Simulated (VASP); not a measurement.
A run of VASP 6.6.1 is set up as follows.

File INCAR:

```
SYSTEM = Si
PREC = Accurate ; ENCUT = 520
EDIFF = 1E-6 ; ISMEAR = 0
SIGMA = 0.05 ; LREAL = .FALSE.
LASPH = .TRUE. ; NELM = 80
ALGO = Normal ; ISIF = 2
LWAVE = .FALSE. ; LCHARG = .FALSE.
GGA = PE ; NBANDS = 11
```

KPOINTS

```
regular mesh
0
G
  8 8 8
  0 0 0
```

File POSCAR:

```
Si
1.0
    0.0000000000      2.7108314948      2.7826189619
    2.7108314948      0.0000000000      2.7826189619
    2.7108314948      2.7108314948      0.0000000000
Si
2
Direct
    0.5000000000      0.5000000000      0.5000000000
    0.7500000000      0.7500000000      0.7500000000
```

Potentials or basis: VASP PAW PBE potentials, release 64 (Si).

Command:

```bash
$ cat potpaw_PBE.64/Si/POTCAR > POTCAR
$ mpirun -np 1 vasp_std > vasp.out
```

Q: What does it give for the pressure?

A: 0.0 GPa.

Q: What does it give for the band gap on the k mesh?

A: 0.51 eV, indirect (least direct gap 2.46 eV).

Stress tensor (GPa, compression positive):
```
 0.84  0.00  0.00
 0.00  0.84  0.00
 0.00  0.00 -1.79
```

A k mesh can miss the band edges.

Timing: the PBE single point behind this (2 atoms in its input) needed 13 s of wall time on one MPI rank of Intel Xeon Platinum 8488C (Sapphire Rapids). The host was shared with other jobs.
